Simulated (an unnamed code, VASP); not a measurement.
# RbAu: VASP beside the unnamed code

Aim: how closely do two programs agree when they are given the same cell, functional and k mesh? The cell is taken from a series of VASP runs on this material, whose earlier steps may have relaxed, scaled or displaced it; both programs get it as it stands.

Main program and level: unnamed code; plane waves, with VASP 6.6.1 beside it; relaxation of cell and atoms at PBE and relaxation of cell and atoms at PBEsol with D3(BJ).

### Step 1. The structure

Symmetry: Pm-3m, No. 221, cubic system. The conventional cell has a = 4.202 Å, b = 4.202 Å, c = 4.202 Å, α = 90.00°, β = 90.00°, γ = 90.00°. Nearest to Au lie 8 Rb at 3.64 Å. Rb has 8 Au at 3.64 Å nearest. Farther neighbours are not listed.

Structure file:

```xyz
2
Lattice="4.2022 0.0000 0.0000 0.0000 4.2022 0.0000 0.0000 0.0000 4.2022" Properties=species:S:1:pos:R:3 pbc="T T T"
Au    0.0000    0.0000    0.0000
Rb    2.1011    2.1011    2.1011
```

### Step 2. VASP: relaxation of cell and atoms, PBE

The relaxed volume is the usual yardstick between codes: its relative difference is about their pressure difference at one cell divided by the bulk modulus.

Lines of VASP's logs that name or quote its potential files are left out.

The input, INCAR:

```
SYSTEM = RbAu
PREC = Accurate
ENCUT = 450
EDIFF = 1E-06
NELM = 100
ISMEAR = 1
SIGMA = 0.15
LREAL = .FALSE.
ALGO = Normal
GGA = PE
NBANDS = 16
LASPH = .TRUE.
LORBIT = 11
LWAVE = .FALSE.
LCHARG = .FALSE.
KPAR = 4
IBRION = 2
NSW = 50
ISIF = 3
EDIFFG = -0.006
```

The input, POSCAR:

```
RbAu
1.0
    4.2021707316      0.0000000000      0.0000000000
    0.0000000000      4.2021707316      0.0000000000
    0.0000000000      0.0000000000      4.2021707316
Au Rb
1 1
Direct
    0.0000000000      0.0000000000      0.0000000000
    0.5000000000      0.5000000000      0.5000000000
```

The input, KPOINTS:

```
Automatic mesh
0
Gamma
12 12 12
0 0 0
```

PAW data sets: Au and Rb_sv (PBE family, release 64).

Launch:

```console
mpirun -np 4 vasp_std
```

Numbers of over 12 decimals in the logs are rounded to 6 here.

The program printed:

```text
[banner, memory and clock lines left out]
running    4 mpi-ranks, on    1 nodes
 distrk:  each k-point on    1 cores,    4 groups
 distr:  one band on    1 cores,    1 groups

 POSCAR found type information on POSCAR AuRb
 POSCAR found :  2 types and       2 ions
 LDA part: xc-table for (Slater+PW92), standard interpolation
 POSCAR, INCAR and KPOINTS ok, starting setup
 FFT: planning ... GRIDC
 FFT: planning ... GRID_SOFT
 FFT: planning ... GRID
 WAVECAR not read
 entering main loop
       N       E                     dE             d eps       ncg     rms          rms(c)
DAV:   1     0.937861078912E+02    0.93786E+02   -0.85157E+03  2752   0.957E+02
DAV:   2    -0.703652104658E+00   -0.94490E+02   -0.89295E+02  3696   0.202E+02
DAV:   3    -0.469979571957E+01   -0.39961E+01   -0.39870E+01  4128   0.389E+01
DAV:   4    -0.477335837191E+01   -0.73563E-01   -0.73553E-01  3728   0.364E+00
DAV:   5    -0.477536067858E+01   -0.20023E-02   -0.20023E-02  3792   0.424E-01    0.347E+00
DAV:   6    -0.472230993746E+01    0.53051E-01   -0.12530E-01  3304   0.263E+00    0.176E+00
DAV:   7    -0.470822729867E+01    0.14083E-01   -0.20183E-02  3504   0.106E+00    0.724E-01
DAV:   8    -0.470788590059E+01    0.34140E-03   -0.94390E-03  3568   0.679E-01    0.162E-01
DAV:   9    -0.470825372564E+01   -0.36783E-03   -0.10061E-03  3120   0.216E-01    0.175E-02
DAV:  10    -0.470825855393E+01   -0.48283E-05   -0.32753E-05  3728   0.382E-02    0.118E-02
DAV:  11    -0.470826730445E+01   -0.87505E-05   -0.12051E-05  3064   0.230E-02    0.275E-03
DAV:  12    -0.470826749683E+01   -0.19238E-06   -0.26316E-07  2952   0.334E-03
   1 F= -.47082675E+01 E0= -.47083162E+01  d E =-.470827E+01
 curvature:   0.00 expect dE= 0.000E+00 dE for cont linesearch  0.000E+00
 trial: gam= 0.00000 g(F)=  0.000E+00 g(S)=  0.292E-04 ort = 0.000E+00 (trialstep = 0.100E+01)
 search vector abs. value=  0.292E-04
 bond charge predicted
       N       E                     dE             d eps       ncg     rms          rms(c)
DAV:   1    -0.470875401124E+01   -0.48671E-03   -0.79843E-03  2784   0.690E-01    0.137E-01
DAV:   2    -0.470831721339E+01    0.43680E-03   -0.15805E-03  2800   0.284E-01    0.396E-02
DAV:   3    -0.470829321543E+01    0.23998E-04   -0.48310E-05  3520   0.421E-02    0.243E-02
DAV:   4    -0.470828989109E+01    0.33243E-05   -0.32106E-05  3976   0.248E-02    0.631E-03
DAV:   5    -0.470829100042E+01   -0.11093E-05   -0.15032E-06  2632   0.955E-03    0.473E-03
DAV:   6    -0.470829172736E+01   -0.72693E-06   -0.31867E-07  1648   0.436E-03
   2 F= -.47082917E+01 E0= -.47083404E+01  d E =-.242305E-04
 trial-energy change:   -0.000024  1 .order   -0.000025   -0.000029   -0.000020
 step:   3.0976(harm=  3.0976)  dis= 0.00000  next Energy=    -4.708313 (dE=-0.453E-04)
 bond charge predicted
       N       E                     dE             d eps       ncg     rms          rms(c)
DAV:   1    -0.471034032149E+01   -0.20493E-02   -0.35135E-02  2712   0.145E+00    0.286E-01
DAV:   2    -0.470842355716E+01    0.19168E-02   -0.69871E-03  2744   0.598E-01    0.827E-02
DAV:   3    -0.470831729023E+01    0.10627E-03   -0.21306E-04  3392   0.884E-02    0.505E-02
DAV:   4    -0.470829954851E+01    0.17742E-04   -0.14075E-04  4016   0.520E-02    0.132E-02
DAV:   5    -0.470830272141E+01   -0.31729E-05   -0.66882E-06  3264   0.200E-02    0.986E-03
DAV:   6    -0.470830438732E+01   -0.16659E-05   -0.13711E-06  2600   0.832E-03    0.169E-03
DAV:   7    -0.470830434761E+01    0.39711E-07   -0.18320E-07  1504   0.281E-03
   3 F= -.47083043E+01 E0= -.47083529E+01  d E =-.368508E-04
 curvature:  -1.55 expect dE=-0.511E-05 dE for cont linesearch -0.511E-05
 trial: gam= 0.00000 g(F)=  0.149E-66 g(S)=  0.330E-05 ort =-0.982E-05 (trialstep = 0.142E+01)
 search vector abs. value=  0.330E-05
 reached required accuracy - stopping structural energy minimisation
```

Hardware: 4 MPI ranks of AMD EPYC 9R14 (Zen 4), shared host.

From OUTCAR (step 2):

```text
ion  position               nearest neighbor table
   1  0.000  0.000  0.000-   2 3.64   2 3.64   2 3.64   2 3.64   2 3.64   2 3.64   2 3.64   2 3.64

  LATTYP: Found a simple cubic cell.
 ALAT       =     4.2021707316

 Subroutine GETGRP returns: Found 48 space group operations
 (whereof 48 operations were pure point group operations)

The static configuration has the point symmetry O_h .

 Found     84 irreducible k-points:

   k-points           NKPTS =     84   k-points in BZ     NKDIM =     84   number of bands    NBANDS=     16

   dimension x,y,z NGX =    30 NGY =   30 NGZ =   30
   dimension x,y,z NGXF=    60 NGYF=   60 NGZF=   60

   ENCUT  =  450.0 eV  33.07 Ry    5.75 a.u.   7.27  7.27  7.27*2*pi/ulx,y,z

   NELECT =      20.0000    total number of electrons

 k-points in reciprocal lattice and weights: Automatic mesh
   0.00000000  0.00000000  0.00000000       0.001
   0.08333333  0.00000000  0.00000000       0.003
   0.16666667  0.00000000  0.00000000       0.003
   0.25000000  0.00000000  0.00000000       0.003
   0.33333333  0.00000000  0.00000000       0.003
   0.41666667  0.00000000  0.00000000       0.003
   0.50000000  0.00000000  0.00000000       0.002
   0.08333333  0.08333333  0.00000000       0.007
   0.16666667  0.08333333  0.00000000       0.014
[...]
0.50000000  0.50000000  0.41666667       0.003
   0.50000000  0.50000000  0.50000000       0.001

 average (electrostatic) potential at core
       1 -70.4606       2 -37.8052

 E-fermi :   1.8770

 k-point     1 :       0.0000    0.0000    0.0000
  band No.  band energies     occupation
    ...
      6      -1.2522      2.00000
      7      -1.2522      2.00000
      8      -0.8265      2.00000
      9      -0.8265      2.00000
     10      -0.8265      2.00000
     11       6.2457      0.00000
     12       6.2457      0.00000
     13       7.7048      0.00000
     14       7.7048      0.00000
     15       7.7048      0.00000
    ...

 k-point     2 :       0.0833    0.0000    0.0000
  band No.  band energies     occupation
    ...
      6      -1.2466      2.00000
      7      -1.2278      2.00000
      8      -0.8310      2.00000
      9      -0.8310      2.00000
     10      -0.8245      2.00000
     11       5.9861      0.00000
     12       6.2476      0.00000
     13       7.5475      0.00000
     14       7.5821      0.00000
     15       7.5821      0.00000
    ...

 k-point     3 :       0.1667    0.0000    0.0000
  band No.  band energies     occupation
    ...
      6      -1.2313      2.00000
      7      -1.1539      2.00000
      8      -0.8429      2.00000
      9      -0.8429      2.00000
     10      -0.8188      2.00000
     11       5.1824      0.00000
     12       6.2531      0.00000
     13       7.2938      0.00000
     14       7.2938      0.00000
     15       7.6781      0.00000
    ...

  Total        0.0067518      0.0067518      0.0067518     -0.0000000      0.0000000      0.0000000
  in kB        0.1464426      0.1464426      0.1464426     -0.0000000      0.0000000      0.0000000
  external PRESSURE =       0.1464426 kB  Pullay stress =       0.0000000 kB

  energy-cutoff  :      450.00
  volume of cell :       73.87
      direct lattice vectors                 reciprocal lattice vectors
     4.195858603 -0.000000000 -0.000000000     0.238330243  0.000000000 -0.000000000
    -0.000000000  4.195858603 -0.000000000     0.000000000  0.238330243  0.000000000
     0.000000000 -0.000000000  4.195858603     0.000000000  0.000000000  0.238330243

 POSITION                                       TOTAL-FORCE (eV/Angst)
 -----------------------------------------------------------------------------------
      0.00000      0.00000      0.00000        -0.000000      0.000000      0.000000
      2.09793      2.09793      2.09793         0.000000     -0.000000      0.000000
 -----------------------------------------------------------------------------------
    total drift:                                0.000000      0.000000     -0.000000

  FREE ENERGIE OF THE ION-ELECTRON SYSTEM (eV)
  ---------------------------------------------------
  free  energy   TOTEN  =        -4.7083043476 eV

  energy  without entropy=       -4.7084499826  energy(sigma->0) =       -4.70835289

 reached required accuracy - stopping structural energy minimisation

 total charge
# of ion       s       p       d       tot
------------------------------------------
    1        0.808   0.017   8.828   9.654
    2        1.943   5.340   0.027   7.311
--------------------------------------------------
tot          2.752   5.358   8.855  16.965

[... 3 further parts left out ...]
```

CONTCAR:

```
RbAu
   1.00000000000000
     4.1958586030378431   -0.0000000000000000   -0.0000000000000000
    -0.0000000000000000    4.1958586030378431   -0.0000000000000000
     0.0000000000000000   -0.0000000000000000    4.1958586030378431
  Au              Rb
     1     1
Direct
     0.0000000000000000    0.0000000000000000    0.0000000000000000
     0.5000000000000000    0.5000000000000000    0.5000000000000000
```

Methfessel-Paxton smearing is not meant for a cell with a gap.

### Step 3. The unnamed code: relaxation of cell and atoms, PBE

The unnamed code runs on its default PAW (the set named soft_2) files.

The same cell, functional, mesh and smearing now go to the unnamed code, which takes its cutoff from its data sets.

The input, input.yaml:

```yaml
crystal:
  lattice:
    - [4.2021707316, 0.0, 0.0]
    - [0.0, 4.2021707316, 0.0]
    - [0.0, 0.0, 4.2021707316]
  atoms:
    - { symbol: Au, position: [0.0, 0.0, 0.0] }
    - { symbol: Rb, position: [0.5, 0.5, 0.5] }
hamiltonian:
  xc: pbe
  pseudopotentials: { kind: paw }
kpoints:
  mp_grid: { grid: [12, 12, 12] }
scf:
  occupations: { method: methfessel_paxton, width: 0.15 }
relax:
  f_tol: 0.01
  max_steps: 60
  cell: { stress_tol: 0.05 }
output:
  forces: true
  stress: true
  write_density: true
  write_potential: true
  elf: true
  volumetric_format: npy
```

Launch:

```console
dft run input.yaml --threads 4 --pin off --max-ram 9216MiB --backend cpu --events-out ev --progress --plain --runs-dir out
```

The program printed:

```text
Engine: dft, aarch64-unknown-linux-gnu
Pseudopotentials: kind: paw
Pseudopotential: Au, paw, valence charge 19, recommended cutoff 420 eV (normal), Au.paw
Pseudopotential: Rb, paw, valence charge 9, recommended cutoff 420 eV (normal), Rb.paw
Functional definition: PBE
  parameter kappa = 0.804
  parameter beta = 0.066725
  exchange = pbe_x(kappa = kappa, mu = beta*pi^2/3)
  correlation = pbe_c(beta = beta)
Crystal: 2 atoms, lattice volume = 74.203 Å³
Basis set: ecut = 420 eV, 1419 PW (Γ), exchange–correlation on 60×60×60 points (8 copies of the dense FFT grid, shifted against one another)
Bands: 18, of which v1, the nominal top of the filled ones, is band 14 counted from 1 (13 counted from 0)
Symmetry: 48 space group operations
Space group: Pm-3m (ITA 221), of the structure as read, at distance tolerance 4.2e-5 Å
k-points: 84 of 1728
Non-local potential: Au, projectors of the file, l = 0: 3, l = 1: 2, l = 2: 2, l = 3: 1
Non-local potential: Rb, projectors of the file, l = 0: 3, l = 1: 2, l = 2: 2
PAW form: soft (Blöchl's): semilocal exchange-correlation on the pseudo side does not see the compensation charge
PAW one-centre angular grid: Au, 590 points (default); XC on 64 Gauss nodes
PAW one-centre angular grid: Rb, 110 points (default); XC on 64 Gauss nodes
Initial density: superposition of atomic densities (neutral atoms: chi_scale 0, normalization atom), corrected by the library's trained network
Initial wavefunctions: pseudopotential atomic-orbital guess
Functional: x = pbe(κ = 0.804, μ = 0.219515), c = pbe(β = 0.066725)
SCF iter   1: F=—  HF=-16417.217711 eV  |F-HF|=—  |Δ(HF+E_count)|=         —  Δρ=1.05e-3  dr2=1.19e-3  ethr=1.77e-3  ⟨swp⟩=6.0  Hψ=7547  notcnv=0
preconditioner: auto → Resta (q_TF=auto, 2.319 Å⁻¹)  ε∞=4.8  [insulator: Δε(μ)=0.435 eV  Ē_g=9.354 eV  σ=0.150 eV  W_gap=0.81  n_scr=18 (ndim 8)  ℏωp=18.3 eV  f_vac=0.028  D(μ)=0.01/eV (n_scr^D=0)  ε∞_Penn≈4.8]
SCF iter   2: F=—  HF=-16417.219467 eV  |F-HF|=—  |Δ(HF+E_count)|=   1.76e-3  S|Δr|=    0.00e0  Δρ=3.62e-4  dr2=4.57e-5  ethr=4.27e-6  ⟨swp⟩=3.1  Hψ=3833  notcnv=0
SCF iter   3: F=—  HF=-16417.219605 eV  |F-HF|=—  |Δ(HF+E_count)|=   1.38e-4  S|Δr|=    0.00e0  Δρ=1.91e-4  dr2=1.20e-5  ethr=1.63e-7  ⟨swp⟩=2.7  Hψ=2662  notcnv=0
SCF iter   4: F=—  HF=-16417.219703 eV  |F-HF|=—  |Δ(HF+E_count)|=   9.85e-5  S|Δr|=    0.00e0  Δρ=3.13e-5  dr2=6.32e-7  ethr=4.29e-8  ⟨swp⟩=2.0  Hψ=2692  notcnv=0
SCF iter   5: F=-16417.219706 eV  HF=-16417.219706 eV  |F-HF|=4.73e-8  |Δ(HF+E_count)|=   2.21e-6  S|Δr|=    0.00e0  Δρ=6.50e-6  dr2=3.59e-8  ethr=3.57e-10  ⟨swp⟩=9.9  Hψ=10189  notcnv=0
SCF 1 converged in 5 iterations: F = -16417.219706 eV  dr2 = 3.59e-8
  greatest PAW one-centre occupation: 1.000 electrons in one spin orbital (limit 2), on the Au atom at site 0 (counted from 0), in its partial waves of l = 0
relax step   1: F+E_penalty+E_count = -16417.21970566 eV  Δ(F+E_penalty+E_count) = +0.000e0 eV  max|allowed force component| = 2.794e-31 eV/Å  Δτ_max = 0.0000 Å  P = -0.061 GPa  Ω = 74.203 Å³  (5 SCF iters, dr2 threshold 1.00e-7 eV, accepted)
[...]
relax step   2: F+E_penalty+E_count = -16417.21975237 eV  Δ(F+E_penalty+E_count) = -4.671e-5 eV  max|allowed force component| = 4.026e-31 eV/Å  Δτ_max = 0.0000 Å  P = -0.042 GPa  Ω = 74.086 Å³  energy of the carried Pulay correction = +9.240e-6 eV  (5 SCF iters, dr2 threshold 9.19e-9 eV, accepted)
[...]
relax step   3: F+E_penalty+E_count = -16417.21974193 eV  Δ(F+E_penalty+E_count) = +1.045e-5 eV  max|allowed force component| = 2.367e-30 eV/Å  Δτ_max = 0.0000 Å  P = -0.042 GPa  Ω = 74.086 Å³  stress off target by 4.19e-2 GPa  SCF on the basis re-selected at this cell (its energy is not comparable with the rows above)  (5 SCF iters)
basis re-selected at this cell: Δ(F+E_penalty+E_count) = +1.045e-5 eV, ΔP = +0.000 GPa vs the last step (what re-selecting the basis moved, of the pressure what is left beyond the Pulay correction that the steps carried, after the strain that the cell walked since its last selection, with what the two solves' SCF thresholds leave and, on support functions, any second-order correction that the steps lacked; it is no m [...]
SCF converged after 5 iterations
Stability not checked: this state was not tested for a lower state beside it, because cold or Methfessel-Paxton smearing, or corrected tetrahedra, fill the levels in a way that the test cannot read (fill_not_monotonic; see scf.lower_state_search)
Free energy (F): -16417.219742 eV
Harris-Foulkes:  -16417.219742 eV  (|F-HF|=3.64e-12)
Internal energy: -16417.219888 eV  (E = F + TS)
E sigma→0 (E₀):  -16417.219778 eV
Entropy (-TS):   0.000146 eV (0.073 meV/atom)
Fermi energy:    6.796633 eV
Step filling:    the computed levels leave a gap of 0.4145 eV = 2.8 smearing widths at the electron count; against every level under it full and every level over it empty, smearing changes F+E_penalty+E_count by +0.052 meV and its σ→0 estimate by +0.016 meV
--- Per-component energies (eV) ---
  E_band       = -508.186693
  E_kinetic    = 800.833199
  E_local      = -3577.956819  (includes V_loc(G=0)·N_el)
  E_nonlocal   = 246.359479
  E_hartree    = 1417.800650
  E_xc         = -358.737380
  E_vxc        = -411.957863  (∫ρ·V_xc dr)
  E_paw        = -12325.537715  (= ΣΔE_a)
  E_vpaw       = -401.067401  (= ΣTr[D̂ρ^β])
  E_aug_tail   = 0.001416  (compensation charges beyond the density's cutoff)
  E_ewald      = -2619.982719
  E_smearing   = 0.000146  (= −TS)
  E_closure    = -0.000000  (closes the sum)
  Σ components = -16417.219742   (vs F -16417.219742, Δ=0.00e0)
--- Forces (eV/Å), atoms counted from 1 ---
  atom   1  Au     0.00000000     0.00000000    -0.00000000
  atom   2  Rb    -0.00000000     0.00000000     0.00000000
  max |Σ_I F_I| component: 4.21e-30 eV/Å
--- Stress (GPa, compression-positive) ---
       -0.041917       0.000000      -0.000000
        0.000000      -0.041917       0.000000
       -0.000000       0.000000      -0.041917
  P = ⅓ Tr σ = -0.0419 GPa (-0.419 kbar)
--- Band table (eV; the first three rows and the last of 84) ---
  k-point 0: bands = [... 10 lower, 3.6733, 4.0977, 4.0977, 4.0977, 11.1638, 11.1638, 12.6010, 12.6010]
  k-point 1: bands = [... 10 lower, 3.6977, 4.0932, 4.0932, 4.0997, 10.9017, 11.1658, 12.4477, 12.4810]
  k-point 2: bands = [... 10 lower, 3.7712, 4.0811, 4.0811, 4.1052, 10.0955, 11.1715, 12.1980, 12.1980]
  k-point 83: bands = [... 10 lower, 3.9278, 4.3250, 4.3250, 6.4421, 8.2935, 8.2935, 8.2935, 14.2773]
--- Relaxed structure (2 steps of the walk, 2 accepted, 1 SCFs on fresh bases) ---
  F+E_penalty+E_count = -16417.21974193 eV   max|allowed force component| = 2.367e-30 eV/Å   (the final SCF, on the basis selected at the relaxed cell)
  cell:  # Å, volume = 74.0861 Å³
    - [4.199963, 0, 0]
    - [0.0, 4.199963, 0]
    - [0, 0, 4.199963]
  atoms:
    - { symbol: Au, position: [0, 0, 0] }
    - { symbol: Rb, position: [0.5, 0.5, 0.5] }
```

The job ended after 4 s (4 threads of Arm Neoverse V2, shared host; peak memory 0.43 GiB).

### Step 4. Comparison

Known differences besides the potentials themselves: both relaxations stop at a tolerance, which leaves soft axes loose, and VASP keeps its plane-wave basis; the data sets hold 28 valence electrons in the unnamed code (default PAW (the set named soft_2) files) and 20 in VASP; the cutoff is 420 eV in the unnamed code and 450 eV in VASP; the unnamed code adds a Pulay correction to the stress that steers its cell, VASP none. Total energies have different zeros and are not compared.

Both answers:

| quantity | unnamed code | VASP | difference |
| --- | --- | --- | --- |
| volume (Å³) | 74.09 | 73.87 | +0.29 % |
| edge a after relaxation, in the typed setting (Å) | 4.200 | 4.196 | +0.10 % |

The walks stopped with -0.04 GPa left in the unnamed code and 0.01 GPa in VASP; each walk ends within a tolerance, so the volume difference is uncertain by about these residues over the bulk modulus, most in soft cells.

[end of part 1 of 2]

[Lines on the potential files, build, host, timing and source positions are cut from VASP's logs without a mark.]

[Logs are printed without paths, hosts, clocks, repeated set-up lines and the standing remarks that a program may print on its own settings, such as how far it seeks lower states.]

[Hosts, paths, dates, database ids (printed as entryN), source tags and the programs' standing remarks are cut or masked in the printed files.]
